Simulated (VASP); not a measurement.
# HfOs (Pm-3m) in VASP: notebook

HfOs is run at these levels: r2SCAN; tasks: relaxation of the atoms.

Everything below comes from runs of VASP 6.6.1. Logs are shortened: lines on timing, memory, paths and dates and some standing lists are left out, and cuts for length are marked.

## 1. The cell of the first run

Symmetry: Pm-3m, No. 221, cubic system. The conventional cell has a = 3.200 Å, b = 3.200 Å, c = 3.200 Å, α = 90.00°, β = 90.00°, γ = 90.00°. Within 3.7 Å of Hf (site symmetry m-3m) lie 8 Os at 2.77 Å and 6 Hf at 3.20 Å. Within 3.7 Å of Os (site symmetry m-3m) lie 8 Hf at 2.77 Å and 6 Os at 3.20 Å.

## 2. Relaxation of the atoms, r2SCAN

Contents of POSCAR:

```
HfOs
1.0
    3.2000626700      0.0000000000      0.0000000000
    0.0000000000      3.2000626700      0.0000000000
    0.0000000000      0.0000000000      3.2000626700
Hf Os
1 1
Direct
    0.0000000000      0.0000000000      0.0000000000
    0.5000000000      0.5000000000      0.5000000000
```

Contents of INCAR.step1:

```
ALGO     = Normal         # electronic algorithm
EDIFF    = 1E-4           # SCF threshold, eV
ENCUT    = 520            # plane-wave cutoff, eV
GGA      = PE             # functional
ISMEAR   = -1             # smearing method
LASPH    = True           # aspherical terms in the spheres
LCHARG   = False          # write CHGCAR
LREAL    = False          # projectors in reciprocal space
LWAVE    = True           # write WAVECAR
NELM     = 80             # most SCF steps
PREC     = Accurate       # precision mode
SIGMA    = 0.1            # smearing width, eV
```

Contents of INCAR.step2:

```
ALGO     = Normal         # electronic algorithm
EDIFF    = 1E-7           # SCF threshold, eV
EDIFFG   = -0.01          # ionic threshold
ENCUT    = 520            # plane-wave cutoff, eV
IBRION   = 2              # ionic algorithm
ISIF     = 2              # what is computed and relaxed
ISMEAR   = -1             # smearing method
ISTART   = 1            
LASPH    = True           # aspherical terms in the spheres
LCHARG   = False          # write CHGCAR
LMIXTAU  = True         
LREAL    = False          # projectors in reciprocal space
LWAVE    = False          # write WAVECAR
METAGGA  = R2SCAN         # meta-GGA
NELM     = 80             # most SCF steps
NSW      = 50             # ionic steps
PREC     = Accurate       # precision mode
SIGMA    = 0.1            # smearing width, eV
```

Contents of KPOINTS:

```
k-points
0
Gamma
  10 10 10
```

Potentials or basis: VASP PAW PBE potentials, release 64 (Hf_pv, Os).

Started as:

```
$ cat potpaw_PBE.64/Hf_pv/POTCAR potpaw_PBE.64/Os/POTCAR > POTCAR
$ cp INCAR.step1 INCAR
$ mpirun -np 1 vasp_std > vasp.out
$ cp INCAR.step2 INCAR
$ mpirun -np 1 vasp_std > vasp.out
```

OUTCAR:

```text
EDIFF = 1E-7
   EDIFFG = -0.01
   ENCUT = 520
   IBRION = 2
   ISIF = 2
   ISMEAR = -1
   ISTART = 1
   LASPH = True
   LREAL = False
   METAGGA = R2SCAN
   NELM = 80
   NSW = 50
   PREC = Accurate

 ion  position               nearest neighbor table
   1  0.000  0.000  0.000-   2 2.77   2 2.77   2 2.77   2 2.77   2 2.77   2 2.77   2 2.77   2 2.77

   2  0.500  0.500  0.500-   1 2.77   1 2.77   1 2.77   1 2.77   1 2.77   1 2.77   1 2.77   1 2.77

  LATTYP: Found a simple cubic cell.
 ALAT       =     3.2000626700

  Lattice vectors:

 A1 = (   3.2000626700,   0.0000000000,   0.0000000000)
 A2 = (   0.0000000000,   3.2000626700,   0.0000000000)
 A3 = (   0.0000000000,   0.0000000000,   3.2000626700)

Analysis of symmetry for initial positions (statically):
=====================================================================
 Subroutine PRICEL returns:
 Original cell was already a primitive cell.

 Routine SETGRP: Setting up the symmetry group for a
 simple cubic supercell.

 Subroutine GETGRP returns: Found 48 space group operations
 (whereof 48 operations were pure point group operations)
 out of a pool of 48 trial point group operations.

The static configuration has the point symmetry O_h .

Analysis of symmetry for dynamics (positions and initial velocities):
=====================================================================
 Subroutine PRICEL returns:
 Original cell was already a primitive cell.

 Routine SETGRP: Setting up the symmetry group for a
 simple cubic supercell.

 Subroutine GETGRP returns: Found 48 space group operations
 (whereof 48 operations were pure point group operations)
 out of a pool of 48 trial point group operations.

The dynamic configuration has the point symmetry O_h .

 Subroutine INISYM returns: Found 48 space group operations
 (whereof 48 operations are pure point group operations),
 and found     1 'primitive' translations

----------------------------------------------------------------------------------------

                                     Primitive cell

  volume of cell :      32.7699

  direct lattice vectors                    reciprocal lattice vectors
     3.200062670  0.000000000  0.000000000     0.312493880  0.000000000  0.000000000
     0.000000000  3.200062670  0.000000000     0.000000000  0.312493880  0.000000000
     0.000000000  0.000000000  3.200062670     0.000000000  0.000000000  0.312493880

  length of vectors
     3.200062670  3.200062670  3.200062670     0.312493880  0.312493880  0.312493880

  position of ions in fractional coordinates (direct lattice)
     0.000000000  0.000000000  0.000000000
     0.500000000  0.500000000  0.500000000

  ion indices of the primitive-cell ions
   primitive index   ion index
                 1           1
                 2           2

----------------------------------------------------------------------------------------

 KPOINTS: k-points

Automatic generation of k-mesh.
 Grid dimensions read from file:
 generate k-points for:   10   10   10

 Generating k-lattice:

  Cartesian coordinates                     Fractional coordinates (reciprocal lattice)
     0.031249388  0.000000000  0.000000000     0.100000000  0.000000000  0.000000000
     0.000000000  0.031249388  0.000000000     0.000000000  0.100000000  0.000000000
     0.000000000  0.000000000  0.031249388     0.000000000  0.000000000  0.100000000

  Length of vectors
     0.031249388  0.031249388  0.031249388

  Shift w.r.t. Gamma in fractional coordinates (k-lattice)
     0.000000000  0.000000000  0.000000000

 Subroutine IBZKPT returns following result:
 ===========================================

 Found     56 irreducible k-points:

 Following reciprocal coordinates:
            Coordinates               Weight
  0.000000  0.000000  0.000000      1.000000
  0.100000  0.000000  0.000000      6.000000
  0.200000  0.000000  0.000000      6.000000
  0.300000  0.000000  0.000000      6.000000
  0.400000  0.000000  0.000000      6.000000
  0.500000  0.000000  0.000000      3.000000
[... 16 lines left out ...]
  0.200000  0.100000  0.100000     24.000000
  0.300000  0.100000  0.100000     24.000000
 [... further k-points ...]
   k-points           NKPTS =     56   k-points in BZ     NKDIM =     56   number of bands    NBANDS=     13
   number of dos      NEDOS =    301   number of ions     NIONS =      2
   total plane-waves  NPLWV =  13824
   dimension x,y,z NGX =    24 NGY =   24 NGZ =   24
   dimension x,y,z NGXF=    48 NGYF=   48 NGZF=   48
   ions per type =               1   1
   NGX,Y,Z   is equivalent  to a cutoff of  12.47, 12.47, 12.47 a.u.
   NGXF,Y,Z  is equivalent  to a cutoff of  24.94, 24.94, 24.94 a.u.
 SYSTEM =  unknown system
   PREC   = accura    normal or accurate (medium, high low for compatibility)
   ISTART =      1    job   : 0-new  1-cont  2-samecut
   ICHARG =      0    charge: 1-file 2-atom 10-const
   ISPIN  =      1    spin polarized calculation?
   LNONCOLLINEAR =      F non collinear calculations
   LSORBIT =      F    spin-orbit coupling
   LASPH  =      T    aspherical Exc in radial PAW
   ENCUT  =  520.0 eV  38.22 Ry    6.18 a.u.   5.95  5.95  5.95*2*pi/ulx,y,z
   NELM   =     80;   NELMIN=  2; NELMDL=  0     # of ELM steps
   EDIFF  = 0.1E-06   stopping-criterion for ELM
   LREAL  =      F    real-space projection
   EDIFFG = -.1E-01   stopping-criterion for IOM
   NSW    =     50    number of steps for IOM
   IBRION =      2    ionic relax: 0-MD 1-quasi-New 2-CG
   NFREE  =      1    steps in history (QN), initial steepest desc. (CG)
   ISIF   =      2    stress and relaxation
   ISYM   =      2    0-nonsym 1-usesym 2-fastsym
   POTIM  = 0.5000    time-step for ionic-motion
   TEBEG  =    0.0;   TEEND  =   0.0 temperature during run
   PSTRESS=    0.0 pullay stress
   NELECT =      18.0000    total number of electrons
   NUPDOWN=      -1.0000    fix difference up-down
   EMIN   =  10.00;   EMAX   =-10.00  energy-range for DOS
   EFERMI =   0.00;   METHOD = LEGACY
   ISMEAR =    -1;   SIGMA  =   0.10  broadening in eV -4-tet -1-fermi 0-gaus
   EFERMI_NEDOS =   21; number of points for ismear=-14 and -15
   IALGO  =     38    algorithm
   IMIX   =      4    mixing-type and parameters
     AMIX     =   0.40;   BMIX     =  1.00
     AMIX_MAG =   1.60;   BMIX_MAG =  1.00
  volume/ion in A,a.u.               =      16.38       110.57
  Fermi-wavevector in a.u.,A,eV,Ry     =   1.340727  2.533608 24.457155  1.797550
  Thomas-Fermi vector in A             =   2.469017
   LORBIT       =      0    0 simple, 1 ext, 2 COOP (PROOUT), +10 PAW based schemes
   METAGGA = R2SCAN    functional components
   LHFCALC =     F    Hartree Fock is set to
   AEXX    =    0.0000 exact exchange contribution
   IVDW    =     0    specifies the selected vdW correction
   LEPSILON=     F    determine dielectric tensor
   LRPA    =     F    only Hartree local field effects (RPA)
 conjugate gradient relaxation of ions
 non-spin polarized calculation
  energy-cutoff  :      520.00
  volume of cell :       32.77
 maximum number of plane-waves:       912
 NGX is ok and might be reduce to    24
   NGX = 11   NGY = 11   NGZ = 11

 number of electron      17.9999999 magnetization

 Free energy of the ion-electron system (eV)
  ---------------------------------------------------
  ext. energy  EPLUGINS =         0.00000000
  ---------------------------------------------------
  free energy    TOTEN  =       -99.79637744 eV

  energy without entropy =      -99.78628939  energy(sigma->0) =      -99.79133341

 E-fermi :   7.4237     XC(G=0): -14.0563

 val. band max:        7.4064416639   @ k =   0.4000   0.1000   0.0000
 cond. band min:       7.5117743883   @ k =   0.5000   0.1000   0.1000
 fundamental gap:      0.1053327243
 Fermi energy:         7.4237019422

 k-point     1 :       0.0000    0.0000    0.0000
  band No.  band energies     occupation
      1     -24.0567      2.00000
      2     -24.0567      2.00000
      3     -24.0567      2.00000
      4      -2.2934      2.00000
      5       1.5942      2.00000
      6       1.5942      2.00000
      7       5.5754      2.00000
      8       5.5754      2.00000
      9       5.5754      2.00000
     10      10.2640      0.00000
     11      10.2640      0.00000
     12      13.9557      0.00000
     13      13.9557      0.00000

 k-point     2 :       0.1000    0.0000    0.0000
  band No.  band energies     occupation
      1     -24.1037      2.00000
      2     -24.0551      2.00000
      3     -24.0551      2.00000
      4      -2.0443      2.00000
      5       1.7102      2.00000
      6       1.7796      2.00000
      7       5.5352      2.00000
      8       5.5352      2.00000
      9       5.6490      2.00000
     10       9.9201      0.00000
     11      10.3625      0.00000
     12      12.7695      0.00000
     13      12.7695      0.00000

 k-point     3 :       0.2000    0.0000    0.0000
  band No.  band energies     occupation
      1     -24.2248      2.00000
      2     -24.0509      2.00000
      3     -24.0509      2.00000
      4      -1.3303      2.00000
      5       2.0489      2.00000
      6       2.2616      2.00000
      7       5.4438      2.00000
      8       5.4438      2.00000
      9       5.8547      2.00000
     10       9.0371      0.00000
     11      10.4904      0.00000
     12      11.2201      0.00000
     13      11.2201      0.00000
[... 305 lines left out ...]
 k-point    23 :       0.2000    0.1000    0.1000
  band No.  band energies     occupation
      1     -24.2174      2.00000
      2     -24.0936      2.00000
      3     -24.0878      2.00000
      4      -0.9120      2.00000
      5       2.3351      2.00000
      6       2.5241      2.00000
      7       5.0627      2.00000
      8       5.1482      2.00000
      9       5.9843      2.00000
     10       9.3911      0.00000
     11       9.7969      0.00000
     12      10.3459      0.00000
     13      11.2401      0.00000

 k-point    24 :       0.3000    0.1000    0.1000
  band No.  band energies     occupation
      1     -24.3576      2.00000
      2     -24.0827      2.00000
      3     -24.0825      2.00000
      4       0.0660      2.00000
      5       2.7840      2.00000
      6       3.0149      2.00000
      7       4.9571      2.00000
      8       4.9653      2.00000
      9       5.8333      2.00000
     10       8.5577      0.00002
     11       9.3464      0.00000
     12      10.0556      0.00000
     13      10.4645      0.00000

 [... further k-points ...]
[... 5 lines left out ...]
  --------------------------------------------------------------------------------------
  -------------------------------------------------------------------------------------
  Total        1.9007615      1.9007615      1.9007615     -0.0000000      0.0000000     -0.0000000
  in kB       92.9314579     92.9314579     92.9314579     -0.0000000      0.0000000     -0.0000000
  external PRESSURE =      92.9314579 kB  Pullay stress =       0.0000000 kB

 VOLUME and BASIS-vectors are now :
 -----------------------------------------------------------------------------
  energy-cutoff  :      520.00
  volume of cell :       32.77
      direct lattice vectors                 reciprocal lattice vectors
     3.200062670  0.000000000  0.000000000     0.312493880  0.000000000  0.000000000
     0.000000000  3.200062670  0.000000000     0.000000000  0.312493880  0.000000000
     0.000000000  0.000000000  3.200062670     0.000000000  0.000000000  0.312493880

 POSITION                                       TOTAL-FORCE (eV/Angst)
 -----------------------------------------------------------------------------------
      0.00000      0.00000      0.00000         0.000000      0.000000      0.000000
      1.60003      1.60003      1.60003         0.000000      0.000000      0.000000
 -----------------------------------------------------------------------------------
    total drift:                                0.000000      0.000000     -0.000000

  FREE ENERGIE OF THE ION-ELECTRON SYSTEM (eV)
  ---------------------------------------------------
  free  energy   TOTEN  =       -99.7963774381 eV

  energy  without entropy=      -99.7862893865  energy(sigma->0) =      -99.79133341

 reached required accuracy - stopping structural energy minimisation
```

It took 36 s on 1 thread of Intel Xeon Platinum 8488C (Sapphire Rapids), shared host; peak memory 0.17 GiB.

What came out:

* Free energy: -99.7964 eV
* Pressure after relaxing: 9.3 GPa
* Band gap on the k mesh: zero (bands 9 and 10 overlap by 1.67 eV)

Final structure:
```
CELL_PARAMETERS angstrom
3.20006 0.00000 0.00000
0.00000 3.20006 0.00000
0.00000 0.00000 3.20006
ATOMIC_POSITIONS crystal
Hf 0.00000 0.00000 0.00000
Os 0.50000 0.50000 0.50000
```

Levels at points of the mesh, in eV from the Fermi level:
```
           k point  band 7  band 8  band 9  band 10  band 11  band 12
(0.00, 0.00, 0.00)   -1.85   -1.85   -1.85     2.84     2.84     6.53
(0.50, 0.00, 0.00)   -2.11   -2.11   -1.00    -0.90     1.28     1.45
(0.50, 0.50, 0.00)   -3.79    0.71    0.77     0.77     0.88     3.58
(0.50, 0.50, 0.50)   -2.31   -2.31   -2.31     0.82     0.82     4.75
```

Caveat: the relaxation stopped at its first step, so nothing moved; the PAW data sets were made with another functional, which shifts forces and pressure a little; spin-orbit coupling is left out, which moves the levels of the heavy elements.

## 3. Relaxation of the atoms, r2SCAN

This run uses another cell than the first one, of 16.73 Å³/atom.

Contents of POSCAR:

```
HfOs
1.0
    3.2221327700      0.0000000000      0.0000000000
    0.0000000000      3.2221327700      0.0000000000
    0.0000000000      0.0000000000      3.2221327700
Hf Os
1 1
Direct
    0.0000000000      0.0000000000      0.0000000000
    0.5000000000      0.5000000000      0.5000000000
```

Contents of INCAR.step1:

```
SYSTEM = HfOs
PREC = Accurate ; ENCUT = 520
ISMEAR = -1 ; SIGMA = 0.1
LREAL = .False. ; LASPH = .True.
NELM = 60 ; GGA = PE
ALGO = Normal ; EDIFF = 1E-4
LWAVE = .True. ; LCHARG = .False.
```

Contents of INCAR.step2:

```
SYSTEM = HfOs
PREC = Accurate ; ENCUT = 520
EDIFF = 1E-7 ; ISMEAR = -1
SIGMA = 0.1 ; LREAL = .False.
LASPH = .True. ; NELM = 60
ALGO = Normal ; ISIF = 2
LWAVE = .False. ; LCHARG = .False.
METAGGA = R2SCAN ; LMIXTAU = .True.
IBRION = 2 ; NSW = 50
EDIFFG = -0.01 ; ISTART = 1
```

Contents of KPOINTS:

```
regular mesh
0
Gamma
  10 10 10
  0 0 0
```

Potentials or basis: VASP PAW PBE potentials, release 64 (Hf_pv, Os).

Started as:

```
$ cat potpaw_PBE.64/Hf_pv/POTCAR potpaw_PBE.64/Os/POTCAR > POTCAR
$ cp INCAR.step1 INCAR
$ mpirun -np 1 vasp_std > vasp.out
$ cp INCAR.step2 INCAR
$ mpirun -np 1 vasp_std > vasp.out
```

Wall time 35 s (1 thread of Intel Xeon Platinum 8488C (Sapphire Rapids), shared host); peak memory 0.17 GiB.

Results (log left out):

- Free energy: -99.8243 eV
- Pressure after relaxing: 3.8 GPa
- Band gap on the k mesh: zero (bands 9 and 10 overlap by 1.58 eV)

Final structure:
```
Hf Os
1.0
     3.22213    0.00000    0.00000
     0.00000    3.22213    0.00000
     0.00000    0.00000    3.22213
Hf Os
1 1
Direct
  0.00000 0.00000 0.00000
  0.50000 0.50000 0.50000
```

Levels at points of the mesh, in eV from the Fermi level:
```tsv
k point	band 5	band 6	band 7	band 8	band 9	band 10	band 11	band 12	band 13
(0.00, 0.00, 0.00)	-5.67	-5.67	-1.81	-1.81	-1.81	2.79	2.79	6.38	6.38
(0.50, 0.00, 0.00)	-4.75	-3.81	-2.08	-2.08	-0.93	-0.89	1.22	1.45	1.45
(0.50, 0.50, 0.00)	-6.01	-3.70	-3.70	0.67	0.69	0.69	0.84	3.51	6.50
(0.50, 0.50, 0.50)	-3.61	-3.61	-2.25	-2.25	-2.25	0.79	0.79	4.59	6.73
```

Caveat: the relaxation stopped at its first step, so nothing moved; the PAW data sets were made with another functional, which shifts forces and pressure a little; spin-orbit coupling is left out, which moves the levels of the heavy elements.
